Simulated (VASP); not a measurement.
# In16AgO24 (a cell with a defect) in VASP: electric field gradients with PBE

Aim: the electric field gradients of In16AgO24 (a cell with a defect) with PBE.

All numbers are computed with VASP 6.6.1; they aren't measurements. Logs are shortened: lines on timing, memory, paths and dates and some standing lists are left out, and cuts for length are marked.

## Step 1: The cell of the first run

The cell holds a defect, 41 atoms: a = 8.910 Å, b = 8.910 Å, c = 8.910 Å, α = 109.47°, β = 109.47°, γ = 109.47°.

## Step 2: Electric field gradients, PBE, collinear spin

INCAR

```
PREC     = Accurate       # precision mode
ENCUT    = 520            # plane-wave cutoff, eV
EDIFF    = 1E-8           # SCF threshold, eV
ISMEAR   = 0              # smearing method
SIGMA    = 0.01           # smearing width, eV
LREAL    = False          # projectors in reciprocal space
LASPH    = True           # aspherical terms in the spheres
NELM     = 200            # most SCF steps
ALGO     = Normal         # electronic algorithm
ISIF     = 2              # what is computed and relaxed
LWAVE    = False          # write WAVECAR
LCHARG   = False          # write CHGCAR
ISPIN    = 2              # spin polarisation
MAGMOM   = 0 0 0 0 0 0 0.02 0 0 0.02 0 0.01 0 0 0 0.02 0.04 0.04 0.02 0.01 0.02 0.02 0.02 0.05 0.03 0.02 0.02 0.02 0.02 0.05 0.03 0.05 0.01 0.01 0.03 0.02 0.02 0.02 0.04 0.02 0.04 # initial moments
LORBIT   = 11             # projections on sites
NUPDOWN  = 1.0            # fixed moment
LMAXMIX  = 4              # l up to which the mixer works
GGA      = PE             # functional
LEFG     = True         
NBANDS   = 212            # bands
GGA_COMPAT= False
```

KPOINTS

```
Automatic mesh
0
Gamma
  1 1 1
  0.25 0.25 0.25
```

POSCAR

```
In16AgO24
1.0
   -5.1442825144      5.1442825144      5.1442825144
    5.1442825144     -5.1442825144      5.1442825144
    5.1442825144      5.1442825144     -5.1442825144
In O Ag
16 24 1
Direct
    0.2891507622      0.5320952506      0.7510540621
    0.7147752450      0.4622007635      0.2466111014
    0.0061532725      0.5035777577      0.0029334239
    0.0029334239      0.0061532725      0.5035777577
    0.7510540621      0.2891507622      0.5320952506
    0.2466111014      0.7147752450      0.4622007635
    0.7757361087      0.0578078079      0.7473040386
    0.2122367372      0.9621816830      0.2475457835
    0.5320952506      0.7510540621      0.2891507622
    0.7473040386      0.7757361087      0.0578078079
    0.5035777577      0.0029334239      0.0061532725
    0.4734748612      0.4734748612      0.4734748612
    0.2475457835      0.2122367372      0.9621816830
    0.4622007635      0.2466111014      0.7147752450
    0.9621816830      0.2475457835      0.2122367372
    0.0578078079      0.7473040386      0.7757361087
    0.5278407149      0.7716598839      0.5390521596
    0.7716598839      0.5390521596      0.5278407149
    0.5071961397      0.2354587290      0.9632133428
    0.7718238449      0.7292890012      0.2820091266
    0.2206741218      0.4501328835      0.4590640036
    0.2733615330      0.0029874993      0.0432524318
    0.4501328835      0.4590640036      0.2206741218
    0.9563955569      0.7231876005      1.0096611488
    0.7363413479      0.2277033004      0.2732001793
    0.9632133428      0.5071961397      0.2354587290
    0.2354587290      0.9632133428      0.5071961397
    0.0432524318      0.2733615330      0.0029874993
    0.0422043668      0.4933866742      0.7644782349
    0.7231876005      1.0096611488      0.9563955569
    0.2732001793      0.7363413479      0.2277033004
    1.0096611488      0.9563955569      0.7231876005
    0.7292890012      0.2820091266      0.7718238449
    0.2820091266      0.7718238449      0.7292890012
    0.2277033004      0.2732001793      0.7363413479
    0.4933866742      0.7644782349      0.0422043668
    0.0029874993      0.0432524318      0.2733615330
    0.7644782349      0.0422043668      0.4933866742
    0.5390521596      0.5278407149      0.7716598839
    0.4590640036      0.2206741218      0.4501328835
    0.7795385158      0.7795385158      0.7795385158
```

Potentials or basis: VASP PAW PBE potentials, release 64 (In_d, O, Ag).

Run with:

```bash
> cat potpaw_PBE.64/In_d/POTCAR potpaw_PBE.64/O/POTCAR potpaw_PBE.64/Ag/POTCAR > POTCAR
> mpirun -np 1 vasp_std > vasp.out
```

OUTCAR:

```text
PREC = Accurate
   ENCUT = 520
   EDIFF = 1E-8
   ISMEAR = 0
   LREAL = False
   LASPH = True
   NELM = 200
   ISIF = 2
   ISPIN = 2
   LORBIT = 11
   NUPDOWN = 1.0
   GGA = PE

 ion  position               nearest neighbor table
   1  0.289  0.532  0.751-  35 2.13  29 2.16  39 2.19  34 2.23  21 2.25  36 2.26  16 3.26  14 3.37
                            12 3.39  10 3.40  11 3.44   6 3.46   4 3.84  13 3.89   3 3.90   9 3.94
   2  0.715  0.462  0.247-  20 2.15  26 2.16  18 2.19  19 2.21  25 2.24  23 2.28  11 3.35   5 3.37
                            15 3.39  12 3.41  13 3.43   9 3.46  10 3.69  14 3.89   6 3.89   3 3.90
   3  0.006  0.504  0.003-  24 2.13  31 2.18  28 2.18  33 2.21  26 2.22  29 2.23   7 3.25   6 3.35
                             8 3.35  15 3.40   5 3.44  16 3.45   9 3.84  13 3.89  10 3.89   1 3.90
   4  0.003  0.006  0.504-  32 2.13  35 2.18  37 2.18  20 2.21  27 2.22  38 2.23  10 3.25  14 3.35
                            13 3.35   8 3.40   9 3.44   7 3.45   1 3.84  15 3.89  16 3.89   5 3.90
   5  0.751  0.289  0.532-  25 2.13  38 2.16  18 2.19  33 2.23  40 2.25  29 2.26   7 3.26   2 3.37
                            12 3.39  16 3.40   3 3.44  14 3.46  11 3.84  15 3.89   4 3.90   9 3.94
   6  0.247  0.715  0.462-  34 2.15  27 2.16  17 2.19  26 2.21  31 2.24  21 2.28   3 3.35   9 3.37
                             8 3.39  12 3.41  15 3.43   1 3.46  16 3.69  14 3.89   2 3.89   4 3.90
   7  0.776  0.058  0.747-  33 2.13  38 2.19  30 2.20  28 2.23  17 2.28  32 2.58  41 2.60   3 3.25
                             5 3.26   9 3.40  15 3.41   4 3.45  13 3.50  14 3.69  11 3.89   6 3.91
   8  0.212  0.962  0.248-  40 2.15  22 2.17  24 2.18  31 2.22  27 2.25  37 2.26   3 3.35   6 3.39
                             4 3.40  10 3.41  14 3.43  16 3.50  12 3.73  11 3.89   9 3.89  15 3.92
   9  0.532  0.751  0.289-  31 2.13  36 2.16  17 2.19  20 2.23  23 2.25  38 2.26  10 3.26   6 3.37
[... 27 lines left out ...]
  29  0.042  0.493  0.764-   1 2.16  16 2.19   3 2.23   5 2.26
  30  0.723  0.010  0.956-  11 2.13  15 2.18   7 2.20  41 2.45  10 2.58
  31  0.273  0.736  0.228-   9 2.13   3 2.18   8 2.22   6 2.24
  32  0.010  0.956  0.723-   4 2.13  13 2.18  16 2.20  41 2.45   7 2.58
  33  0.729  0.282  0.772-   7 2.13  14 2.15   3 2.21   5 2.23
  34  0.282  0.772  0.729-  16 2.13   6 2.15  11 2.21   1 2.23
  35  0.228  0.273  0.736-   1 2.13   4 2.18  13 2.22  14 2.24
  36  0.493  0.764  0.042-   9 2.16  10 2.19  11 2.23   1 2.26
  37  0.003  0.043  0.273-  15 2.17   4 2.18  10 2.23   8 2.26
  38  0.764  0.042  0.493-   5 2.16   7 2.19   4 2.23   9 2.26
  39  0.539  0.528  0.772-   1 2.19  14 2.19  10 2.28  12 2.36  41 2.49
  40  0.459  0.221  0.450-   8 2.15  12 2.15   5 2.25  14 2.28
  41  0.780  0.780  0.780-  24 2.45  30 2.45  32 2.45  18 2.49  17 2.49  39 2.49   7 2.60  10 2.60
                            16 2.60  12 2.73

  LATTYP: Found a body centered cubic cell.
 ALAT       =    10.2885650288

  Lattice vectors:

 A1 = (  -5.1442825144,   5.1442825144,   5.1442825144)
 A2 = (   5.1442825144,  -5.1442825144,   5.1442825144)
 A3 = (   5.1442825144,   5.1442825144,  -5.1442825144)

Analysis of symmetry for initial positions (statically):
=====================================================================
 Subroutine PRICEL returns:
 Original cell was already a primitive cell.

 Routine SETGRP: Setting up the symmetry group for a
 body centered cubic supercell.

 Subroutine GETGRP returns: Found  3 space group operations
 (whereof  3 operations were pure point group operations)
 out of a pool of 48 trial point group operations.

The static configuration has the point symmetry C_3 .

Analysis of symmetry for dynamics (positions and initial velocities):
=====================================================================
 Subroutine PRICEL returns:
 Original cell was already a primitive cell.

 Routine SETGRP: Setting up the symmetry group for a
 body centered cubic supercell.

 Subroutine GETGRP returns: Found  3 space group operations
 (whereof  3 operations were pure point group operations)
 out of a pool of 48 trial point group operations.

The dynamic configuration has the point symmetry C_3 .

Analysis of structural, dynamic, and magnetic symmetry:
=====================================================================
 Subroutine PRICEL returns:
 Original cell was already a primitive cell.

 Routine SETGRP: Setting up the symmetry group for a
 body centered cubic supercell.

 Subroutine GETGRP returns: Found  3 space group operations
 (whereof  3 operations were pure point group operations)
[... 410 lines left out ...]

 spin component 2

 k-point     1 :       0.2500    0.2500    0.2500
  band No.  band energies     occupation
      1     -12.0089      1.00000
      2     -11.9799      1.00000
      3     -11.9725      1.00000
      4     -11.8597      1.00000
      5     -11.6252      1.00000
      6     -11.5962      1.00000
[... 185 lines left out ...]
    192      11.1741      0.00000
    193      11.2332      0.00000
 [bands above 193 left out]

------------------------ aborting loop because EDIFF is reached ----------------------------------------

  FORCE on cell =-STRESS in cart. coord.  units (eV):
  Direction    XX          YY          ZZ          XY          YZ          ZX
  --------------------------------------------------------------------------------------
  -------------------------------------------------------------------------------------
  Total       20.9628500     20.9628500     20.9628500     -1.3432941     -1.3432941     -1.3432941
  in kB       61.6774604     61.6774604     61.6774604     -3.9522761     -3.9522761     -3.9522761
  external PRESSURE =      61.6774604 kB  Pullay stress =       0.0000000 kB

 VOLUME and BASIS-vectors are now :
 -----------------------------------------------------------------------------
  energy-cutoff  :      520.00
  volume of cell :      544.55
      direct lattice vectors                 reciprocal lattice vectors
    -5.144282514  5.144282514  5.144282514     0.000000000  0.097195284  0.097195284
     5.144282514 -5.144282514  5.144282514     0.097195284  0.000000000  0.097195284
     5.144282514  5.144282514 -5.144282514     0.097195284  0.097195284  0.000000000

 POSITION                                       TOTAL-FORCE (eV/Angst)
 -----------------------------------------------------------------------------------
      5.11341      2.61386      0.36109         0.003822     -0.005750      0.003888
     -0.03068      2.56795      4.78606        -0.006019     -0.009689      0.001134
      2.57398     -2.54380      2.60711        -0.009674      0.002491     -0.004976
      2.60711      2.57398     -2.54380        -0.004976     -0.009674      0.002491
      0.36109      5.11341      2.61386         0.003888      0.003822     -0.005750
      4.78606     -0.03068      2.56795         0.001134     -0.006019     -0.009689
[... 33 lines left out ...]
      1.08927      3.54196      1.18115        -0.010752      0.005662     -0.000954
      4.01017      4.01017      4.01017         0.005007      0.005007      0.005007
 -----------------------------------------------------------------------------------
    total drift:                               -0.000163     -0.000162     -0.000163

  FREE ENERGIE OF THE ION-ELECTRON SYSTEM (eV)
  ---------------------------------------------------
  free  energy   TOTEN  =      -221.5023272852 eV

  energy  without entropy=     -221.5023272852  energy(sigma->0) =     -221.50232729

 Electric field gradients (V/A^2)
---------------------------------------------------------------------
 ion       V_xx      V_yy      V_zz      V_xy      V_xz      V_yz
---------------------------------------------------------------------
   1      -3.506    16.640   -13.134    75.436    -1.219    -2.790
   2     -25.565    16.228     9.337    29.860    -7.160     3.163
   3      -8.203    -9.945    18.148    -6.122   -55.859    35.006
   4      18.148    -8.203    -9.945   -55.859    35.006    -6.122
   5     -13.134    -3.506    16.640    -1.219    -2.790    75.436
   6       9.337   -25.565    16.228    -7.160     3.163    29.860
[... 33 lines left out ...]
  40      -6.331    -0.543     6.875   -13.739    16.009     9.126
  41      -0.000     0.000    -0.000    13.014    13.014    13.014
---------------------------------------------------------------------

 Electric field gradients after diagonalization (V/A^2)
 (convention: |V_zz| > |V_xx| > |V_yy|)
----------------------------------------------------------------------
 ion       V_xx      V_yy      V_zz     asymmetry (V_yy - V_xx)/ V_zz
----------------------------------------------------------------------
   1     -69.554   -13.207    82.760       0.681
   2      31.789    10.507   -42.296       0.503
   3     -59.344   -14.933    74.277       0.598
   4     -59.344   -14.933    74.277       0.598
   5     -69.554   -13.207    82.760       0.681
   6      31.789    10.507   -42.296       0.503
[... 33 lines left out ...]
  40      17.590     9.647   -27.237       0.292
  41     -13.014   -13.014    26.028       0.000
----------------------------------------------------------------------

           NMR quadrupolar parameters

 Cq : quadrupolar parameter    Cq=e*Q*V_zz/h
 eta: asymmetry parameters     (V_yy - V_xx)/ V_zz
 Q  : nuclear electric quadrupole moment in mb (millibarn)
----------------------------------------------------------------------
 ion       Cq(MHz)       eta       Q (mb)
----------------------------------------------------------------------
   1       0.200       0.681       1.000
   2      -0.102       0.503       1.000
   3       0.180       0.598       1.000
   4       0.180       0.598       1.000
   5       0.200       0.681       1.000
   6      -0.102       0.503       1.000
[... 33 lines left out ...]
  40      -0.066       0.292       1.000
  41       0.063       0.000       1.000
----------------------------------------------------------------------

 total charge

# of ion       s       p       d       tot
------------------------------------------
    1        0.644   0.629  10.049  11.322
    2        0.642   0.629  10.047  11.319
    3        0.644   0.634  10.059  11.337
    4        0.644   0.634  10.059  11.337
    5        0.644   0.629  10.049  11.322
    6        0.642   0.629  10.047  11.319
[... 33 lines left out ...]
   40        1.568   3.431   0.000   5.000
   41        0.387   0.256   9.343   9.986
--------------------------------------------------
tot         48.574  92.531 170.077 311.183

 magnetization (x)

# of ion       s       p       d       tot
------------------------------------------
    1        0.002   0.000   0.000   0.002
    2        0.003   0.001   0.000   0.004
    3        0.005   0.001   0.001   0.008
    4        0.005   0.001   0.001   0.008
    5        0.002   0.000   0.000   0.002
    6        0.003   0.001   0.000   0.004
[... 33 lines left out ...]
   40        0.002   0.013   0.000   0.015
   41        0.078   0.002  -0.006   0.074
--------------------------------------------------
tot          0.354   0.467   0.005   0.826
```

Wall time 27 min (1 thread of Intel Xeon 8259CL, shared host); peak memory 1.1 GiB.

What came out:

| Item | Value |
| --- | --- |
| Free energy | -221.5023 eV |
| Pressure | 6.2 GPa |
| Largest force | 0.039 eV/Å |
| Net moment | 1.00 μB per cell |
| Site moments | In +0.00, +0.01, +0.05, +0.03 (each value once); O +0.03, +0.01, +0.02, +0.04 (each value once); Ag +0.07 μB |
| Largest electric field gradient by atom | In +82.8, -42.3, +74.3, +112.0, +70.5, +64.1 (each value once); O -17.4, -28.2, +19.6, -27.2, -23.4, +25.3, -24.0, +13.9 (each value once); Ag +26.0 V/Å² |
| Valence electrons inside the program's atomic spheres | In 11.32, 11.34, 11.36, 11.31, 11.33 (each value once); O 4.98, 5.00, 5.01, 4.99 (each value once); Ag 9.99 |

Forces on the atoms (eV/Å):
```
In   0.004 -0.006  0.004
In  -0.006 -0.010  0.001
In  -0.010  0.002 -0.005
In  -0.005 -0.010  0.002
In   0.004  0.004 -0.006
In   0.001 -0.006 -0.010
In  -0.026  0.015 -0.018
In   0.003  0.002  0.005
In  -0.006  0.004  0.004
In  -0.018 -0.026  0.015
In   0.002 -0.005 -0.010
In   0.016  0.016  0.016
In   0.005  0.003  0.002
In  -0.010  0.001 -0.006
In   0.002  0.005  0.003
In   0.015 -0.018 -0.026
O    0.005  0.034  0.000
O    0.034  0.000  0.005
O   -0.005  0.003  0.005
O    0.005  0.014 -0.006
O    0.006 -0.001 -0.011
O    0.017  0.001  0.003
O   -0.001 -0.011  0.006
O   -0.005 -0.038  0.007
O   -0.002  0.012 -0.006
O    0.005 -0.005  0.003
O    0.003  0.005 -0.005
O    0.003  0.017  0.001
O   -0.012  0.008 -0.015
O   -0.038  0.007 -0.005
O   -0.006 -0.002  0.012
O    0.007 -0.005 -0.038
O    0.014 -0.006  0.005
O   -0.006  0.005  0.014
O    0.012 -0.006 -0.002
O    0.008 -0.015 -0.012
O    0.001  0.003  0.017
O   -0.015 -0.012  0.008
O    0.000  0.005  0.034
O   -0.011  0.006 -0.001
Ag   0.005  0.005  0.005
```

Stress tensor (GPa, compression positive):
```
 6.17 -0.40 -0.40
-0.40  6.17 -0.40
-0.40 -0.40  6.17
```

Electric field gradients, principal values (V/Å²):
```tsv
atom	least	middle	greatest (by size)
1 In	-13.207	-69.554	82.760
2 In	10.507	31.789	-42.296
3 In	-14.933	-59.344	74.277
4 In	-14.933	-59.344	74.277
5 In	-13.207	-69.554	82.760
6 In	10.507	31.789	-42.296
7 In	-35.909	-76.107	112.016
8 In	-2.800	-67.700	70.500
9 In	-13.207	-69.554	82.760
10 In	-35.909	-76.107	112.016
11 In	-14.933	-59.344	74.277
12 In	-32.057	-32.057	64.114
13 In	-2.800	-67.700	70.500
14 In	10.507	31.789	-42.296
15 In	-2.800	-67.700	70.500
16 In	-35.909	-76.107	112.016
17 O	4.258	13.186	-17.444
18 O	4.258	13.186	-17.444
19 O	3.354	24.823	-28.177
20 O	-0.765	-18.818	19.583
21 O	9.647	17.590	-27.237
22 O	3.503	19.904	-23.407
23 O	9.647	17.590	-27.237
24 O	-10.734	-14.586	25.320
25 O	9.339	14.698	-24.037
26 O	3.354	24.823	-28.177
27 O	3.354	24.823	-28.177
28 O	3.503	19.904	-23.407
29 O	-0.540	-13.314	13.853
30 O	-10.734	-14.586	25.320
31 O	9.339	14.698	-24.037
32 O	-10.734	-14.586	25.320
33 O	-0.765	-18.818	19.583
34 O	-0.765	-18.818	19.583
35 O	9.339	14.698	-24.037
36 O	-0.540	-13.314	13.853
37 O	3.503	19.904	-23.407
38 O	-0.540	-13.314	13.853
39 O	4.258	13.186	-17.444
40 O	9.647	17.590	-27.237
41 Ag	-13.014	-13.014	26.028
```

Caveat: the k points lie up to 0.86 Å⁻¹ apart, too coarse for converged energies, forces and pressures; without QUAD_EFG the Cq values of the log hold for a quadrupole moment of 1 mb, not for the nuclei; the total moment is fixed, so each spin has its own Fermi level and the state may be an excited one.
